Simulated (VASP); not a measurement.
# NaGa3 (Pm-3m) in VASP: single point with r2SCAN

Aim: the single point of NaGa3 with r2SCAN.

Program: VASP 6.6.1. These are calculated values, not measurements. Logs are shortened: lines on timing, memory, paths and dates and some standing lists are left out, and cuts for length are marked.

## (1) The cell of the first run

Symmetry: Pm-3m, No. 221, cubic system. Conventional cell: a = 4.288 Å, b = 4.288 Å, c = 4.288 Å, α = 90.00°, β = 90.00°, γ = 90.00°. Na (site symmetry m-3m) has 12 Ga at 3.03 Å within 4.0 Å. Within 4.0 Å of Ga (site symmetry 4/mmm) lie 4 Na at 3.03 Å and 8 Ga at 3.03 Å.

## (2) Single point, r2SCAN (volume scaled by 1.06)

Input file POSCAR:

```
NaGa3
1.0
    4.2883030156      0.0000000000      0.0000000000
    0.0000000000      4.2883030156      0.0000000000
    0.0000000000      0.0000000000      4.2883030156
Na Ga
1 3
Direct
    0.0000000000      0.0000000000      0.0000000000
    0.0000000000      0.5000000000      0.5000000000
    0.5000000000      0.0000000000      0.5000000000
    0.5000000000      0.5000000000      0.0000000000
```

Input file INCAR.step1:

```
SYSTEM = NaGa3
ALGO = Normal
EDIFF = 1E-4
ENCUT = 520
GGA = PE
ISMEAR = 0
LASPH = .True.
LCHARG = .False.
LREAL = .False.
LWAVE = .True.
NBANDS = 31
NELM = 80
PREC = Accurate
SIGMA = 0.1
```

Input file INCAR.step2:

```
SYSTEM = NaGa3
ALGO = Normal
EDIFF = 1E-7
ENCUT = 520
ISIF = 2
ISMEAR = 0
ISTART = 1
LASPH = .True.
LCHARG = .False.
LMIXTAU = .True.
LREAL = .False.
LWAVE = .False.
METAGGA = R2SCAN
NBANDS = 31
NELM = 80
PREC = Accurate
SIGMA = 0.1
```

Input file KPOINTS:

```
k-points
0
Gamma
  10 10 10
  0 0 0
```

Potentials or basis: VASP PAW PBE potentials, release 64 (Na_pv, Ga_d).

The run is started by

```console
> cat potpaw_PBE.64/Na_pv/POTCAR potpaw_PBE.64/Ga_d/POTCAR > POTCAR
> cp INCAR.step1 INCAR
> mpirun -np 1 vasp_std > vasp.out
> cp INCAR.step2 INCAR
> mpirun -np 1 vasp_std > vasp.out
```

OUTCAR:

```text
SYSTEM = NaGa3
   EDIFF = 1E-7
   ENCUT = 520
   ISIF = 2
   ISMEAR = 0
   ISTART = 1
   LASPH = .True.
   LREAL = .False.
   METAGGA = R2SCAN
   NELM = 80
   PREC = Accurate

 ion  position               nearest neighbor table
   1  0.000  0.000  0.000-
   2  0.000  0.500  0.500-
   3  0.500  0.000  0.500-
   4  0.500  0.500  0.000-

  LATTYP: Found a simple cubic cell.
 ALAT       =     4.2883030156

  Lattice vectors:

 A1 = (   4.2883030156,   0.0000000000,   0.0000000000)
 A2 = (   0.0000000000,   4.2883030156,   0.0000000000)
 A3 = (   0.0000000000,   0.0000000000,   4.2883030156)

Analysis of symmetry for initial positions (statically):
=====================================================================
 Subroutine PRICEL returns:
 Original cell was already a primitive cell.

 Routine SETGRP: Setting up the symmetry group for a
 simple cubic supercell.

 Subroutine GETGRP returns: Found 48 space group operations
 (whereof 48 operations were pure point group operations)
 out of a pool of 48 trial point group operations.

The static configuration has the point symmetry O_h .

Analysis of symmetry for dynamics (positions and initial velocities):
=====================================================================
 Subroutine PRICEL returns:
 Original cell was already a primitive cell.

 Routine SETGRP: Setting up the symmetry group for a
 simple cubic supercell.

 Subroutine GETGRP returns: Found 48 space group operations
 (whereof 48 operations were pure point group operations)
 out of a pool of 48 trial point group operations.

The dynamic configuration has the point symmetry O_h .

 Subroutine INISYM returns: Found 48 space group operations
 (whereof 48 operations are pure point group operations),
 and found     1 'primitive' translations

----------------------------------------------------------------------------------------

                                     Primitive cell

  volume of cell :      78.8599

  direct lattice vectors                    reciprocal lattice vectors
     4.288303016  0.000000000  0.000000000     0.233192476  0.000000000  0.000000000
     0.000000000  4.288303016  0.000000000     0.000000000  0.233192476  0.000000000
     0.000000000  0.000000000  4.288303016     0.000000000  0.000000000  0.233192476

  length of vectors
     4.288303016  4.288303016  4.288303016     0.233192476  0.233192476  0.233192476

  position of ions in fractional coordinates (direct lattice)
     0.000000000  0.000000000  0.000000000
     0.000000000  0.500000000  0.500000000
     0.500000000  0.000000000  0.500000000
     0.500000000  0.500000000  0.000000000

  ion indices of the primitive-cell ions
   primitive index   ion index
                 1           1
                 2           2
                 3           3
                 4           4

----------------------------------------------------------------------------------------

 KPOINTS: k-points

Automatic generation of k-mesh.
 Grid dimensions read from file:
 generate k-points for:   10   10   10

 Generating k-lattice:

  Cartesian coordinates                     Fractional coordinates (reciprocal lattice)
     0.023319248  0.000000000  0.000000000     0.100000000  0.000000000  0.000000000
     0.000000000  0.023319248  0.000000000     0.000000000  0.100000000  0.000000000
     0.000000000  0.000000000  0.023319248     0.000000000  0.000000000  0.100000000

  Length of vectors
     0.023319248  0.023319248  0.023319248

  Shift w.r.t. Gamma in fractional coordinates (k-lattice)
     0.000000000  0.000000000  0.000000000

 Subroutine IBZKPT returns following result:
 ===========================================

 Found     56 irreducible k-points:

 Following reciprocal coordinates:
            Coordinates               Weight
  0.000000  0.000000  0.000000      1.000000
  0.100000  0.000000  0.000000      6.000000
  0.200000  0.000000  0.000000      6.000000
  0.300000  0.000000  0.000000      6.000000
  0.400000  0.000000  0.000000      6.000000
  0.500000  0.000000  0.000000      3.000000
[... 16 lines left out ...]
  0.200000  0.100000  0.100000     24.000000
  0.300000  0.100000  0.100000     24.000000
 [... further k-points ...]
   k-points           NKPTS =     56   k-points in BZ     NKDIM =     56   number of bands    NBANDS=     31
   number of dos      NEDOS =    301   number of ions     NIONS =      4
   total plane-waves  NPLWV =  32768
   dimension x,y,z NGX =    32 NGY =   32 NGZ =   32
   dimension x,y,z NGXF=    64 NGYF=   64 NGZF=   64
   ions per type =               1   3
   NGX,Y,Z   is equivalent  to a cutoff of  12.41, 12.41, 12.41 a.u.
   NGXF,Y,Z  is equivalent  to a cutoff of  24.81, 24.81, 24.81 a.u.
 SYSTEM =  NaGa3
   PREC   = accura    normal or accurate (medium, high low for compatibility)
   ISTART =      1    job   : 0-new  1-cont  2-samecut
   ICHARG =      0    charge: 1-file 2-atom 10-const
   ISPIN  =      1    spin polarized calculation?
   LNONCOLLINEAR =      F non collinear calculations
   LSORBIT =      F    spin-orbit coupling
   LASPH  =      T    aspherical Exc in radial PAW
   ENCUT  =  520.0 eV  38.22 Ry    6.18 a.u.   7.97  7.97  7.97*2*pi/ulx,y,z
   NELM   =     80;   NELMIN=  2; NELMDL=  0     # of ELM steps
   EDIFF  = 0.1E-06   stopping-criterion for ELM
   LREAL  =      F    real-space projection
   EDIFFG = 0.1E-05   stopping-criterion for IOM
   NSW    =      0    number of steps for IOM
   IBRION =     -1    ionic relax: 0-MD 1-quasi-New 2-CG
   NFREE  =      0    steps in history (QN), initial steepest desc. (CG)
   ISIF   =      2    stress and relaxation
   ISYM   =      2    0-nonsym 1-usesym 2-fastsym
   POTIM  = 0.5000    time-step for ionic-motion
   TEBEG  =    0.0;   TEEND  =   0.0 temperature during run
   PSTRESS=    0.0 pullay stress
   NELECT =      46.0000    total number of electrons
   NUPDOWN=      -1.0000    fix difference up-down
   EMIN   =  10.00;   EMAX   =-10.00  energy-range for DOS
   EFERMI =   0.00;   METHOD = LEGACY
   ISMEAR =     0;   SIGMA  =   0.10  broadening in eV -4-tet -1-fermi 0-gaus
   EFERMI_NEDOS =   21; number of points for ismear=-14 and -15
   IALGO  =     38    algorithm
   IMIX   =      4    mixing-type and parameters
     AMIX     =   0.40;   BMIX     =  1.00
     AMIX_MAG =   1.60;   BMIX_MAG =  1.00
  volume/ion in A,a.u.               =      19.71       133.04
  Fermi-wavevector in a.u.,A,eV,Ry     =   1.367861  2.584883 25.457096  1.871044
  Thomas-Fermi vector in A             =   2.493876
   LORBIT       =      0    0 simple, 1 ext, 2 COOP (PROOUT), +10 PAW based schemes
   METAGGA = R2SCAN    functional components
   LHFCALC =     F    Hartree Fock is set to
   AEXX    =    0.0000 exact exchange contribution
   IVDW    =     0    specifies the selected vdW correction
   LEPSILON=     F    determine dielectric tensor
   LRPA    =     F    only Hartree local field effects (RPA)
 non-spin polarized calculation
 Gauss-broadening in eV      SIGMA  =   0.10
  energy-cutoff  :      520.00
  volume of cell :       78.86
 maximum number of plane-waves:      2176
 NGX is ok and might be reduce to    32
   NGX = 15   NGY = 15   NGZ = 15

 number of electron      45.9999989 magnetization

 Free energy of the ion-electron system (eV)
  ---------------------------------------------------
  ext. energy  EPLUGINS =         0.00000000
  ---------------------------------------------------
  free energy    TOTEN  =       -37.82074944 eV

  energy without entropy =      -37.80961111  energy(sigma->0) =      -37.81518028

 E-fermi :   4.1741     XC(G=0): -11.1582

 val. band max:        4.1632659791   @ k =   0.4000   0.4000   0.2000
 cond. band min:       4.2025047295   @ k =   0.4000   0.1000   0.0000
 fundamental gap:      0.0392387504
 Fermi energy:         4.1740701575

 k-point     1 :       0.0000    0.0000    0.0000
  band No.  band energies     occupation
      1     -20.8698      2.00000
      2     -20.8698      2.00000
      3     -20.8698      2.00000
      4     -11.2493      2.00000
      5     -11.2493      2.00000
      6     -11.2493      2.00000
[... 23 lines left out ...]
     30      12.1930      0.00000
     31      12.1930      0.00000

 k-point     2 :       0.1000    0.0000    0.0000
  band No.  band energies     occupation
      1     -20.8705      2.00000
      2     -20.8697      2.00000
      3     -20.8697      2.00000
      4     -11.2477      2.00000
      5     -11.2425      2.00000
      6     -11.2425      2.00000
[... 23 lines left out ...]
     30      11.6912      0.00000
     31      11.6912      0.00000

 k-point     3 :       0.2000    0.0000    0.0000
  band No.  band energies     occupation
      1     -20.8725      2.00000
      2     -20.8696      2.00000
      3     -20.8696      2.00000
      4     -11.2433      2.00000
      5     -11.2226      2.00000
      6     -11.2226      2.00000
[... 23 lines left out ...]
     30      11.4693      0.00000
     31      11.4693      0.00000

 k-point     4 :       0.3000    0.0000    0.0000
  band No.  band energies     occupation
      1     -20.8750      2.00000
      2     -20.8696      2.00000
      3     -20.8696      2.00000
      4     -11.2375      2.00000
      5     -11.1954      2.00000
      6     -11.1914      2.00000
[... 23 lines left out ...]
     30      11.5317      0.00000
     31      11.5317      0.00000

 k-point     5 :       0.4000    0.0000    0.0000
  band No.  band energies     occupation
      1     -20.8771      2.00000
      2     -20.8695      2.00000
      3     -20.8695      2.00000
      4     -11.2326      2.00000
      5     -11.1770      2.00000
      6     -11.1532      2.00000
[... 23 lines left out ...]
     30      11.6666      0.00000
     31      12.5290      0.00000
[... 542 lines left out ...]
     30      12.0976      0.00000
     31      13.6503      0.00000

 k-point    22 :       0.1000    0.1000    0.1000
  band No.  band energies     occupation
      1     -20.8706      2.00000
      2     -20.8703      2.00000
      3     -20.8703      2.00000
      4     -11.2413      2.00000
      5     -11.2326      2.00000
      6     -11.2326      2.00000
[... 23 lines left out ...]
     30      11.9515      0.00000
     31      11.9515      0.00000

 k-point    23 :       0.2000    0.1000    0.1000
  band No.  band energies     occupation
      1     -20.8724      2.00000
      2     -20.8704      2.00000
      3     -20.8702      2.00000
      4     -11.2351      2.00000
      5     -11.2197      2.00000
      6     -11.2159      2.00000
[... 23 lines left out ...]
     30      11.4573      0.00000
     31      11.7426      0.00000

 k-point    24 :       0.3000    0.1000    0.1000
  band No.  band energies     occupation
      1     -20.8749      2.00000
      2     -20.8703      2.00000
      3     -20.8701      2.00000
      4     -11.2279      2.00000
      5     -11.1988      2.00000
      6     -11.1893      2.00000
[... 23 lines left out ...]
     30      11.0691      0.00000
     31      11.7251      0.00000

 [... further k-points ...]

------------------------ aborting loop because EDIFF is reached ----------------------------------------

  FORCE on cell =-STRESS in cart. coord.  units (eV):
  Direction    XX          YY          ZZ          XY          YZ          ZX
  --------------------------------------------------------------------------------------
  -------------------------------------------------------------------------------------
  Total       -1.1229949     -1.1229949     -1.1229949      0.0000000      0.0000000      0.0000000
  in kB      -22.8156039    -22.8156039    -22.8156039      0.0000000      0.0000000      0.0000000
  external PRESSURE =     -22.8156039 kB  Pullay stress =       0.0000000 kB

 VOLUME and BASIS-vectors are now :
 -----------------------------------------------------------------------------
  energy-cutoff  :      520.00
  volume of cell :       78.86
      direct lattice vectors                 reciprocal lattice vectors
     4.288303016  0.000000000  0.000000000     0.233192476  0.000000000  0.000000000
     0.000000000  4.288303016  0.000000000     0.000000000  0.233192476  0.000000000
     0.000000000  0.000000000  4.288303016     0.000000000  0.000000000  0.233192476

 POSITION                                       TOTAL-FORCE (eV/Angst)
 -----------------------------------------------------------------------------------
      0.00000      0.00000      0.00000         0.000000      0.000000      0.000000
      0.00000      2.14415      2.14415         0.000000      0.000000      0.000000
      2.14415      0.00000      2.14415         0.000000      0.000000      0.000000
      2.14415      2.14415      0.00000         0.000000      0.000000      0.000000
 -----------------------------------------------------------------------------------
    total drift:                                0.000000     -0.000000     -0.000000

  FREE ENERGIE OF THE ION-ELECTRON SYSTEM (eV)
  ---------------------------------------------------
  free  energy   TOTEN  =       -37.8207494383 eV

  energy  without entropy=      -37.8096111141  energy(sigma->0) =      -37.81518028
```

Run time: 8.3 min. Hardware: 1 thread of AMD EPYC 7R43 (Zen 3), shared host; peak memory 0.22 GiB.

What came out:

- Free energy: -37.8207 eV
- Pressure: -2.3 GPa
- Band gap on the k mesh: zero (band 23 reaches 6.33 eV, above the bottom of band 24 at 1.64 eV)

Caveat: the PAW data sets were made with another functional, which shifts forces and pressure a little.
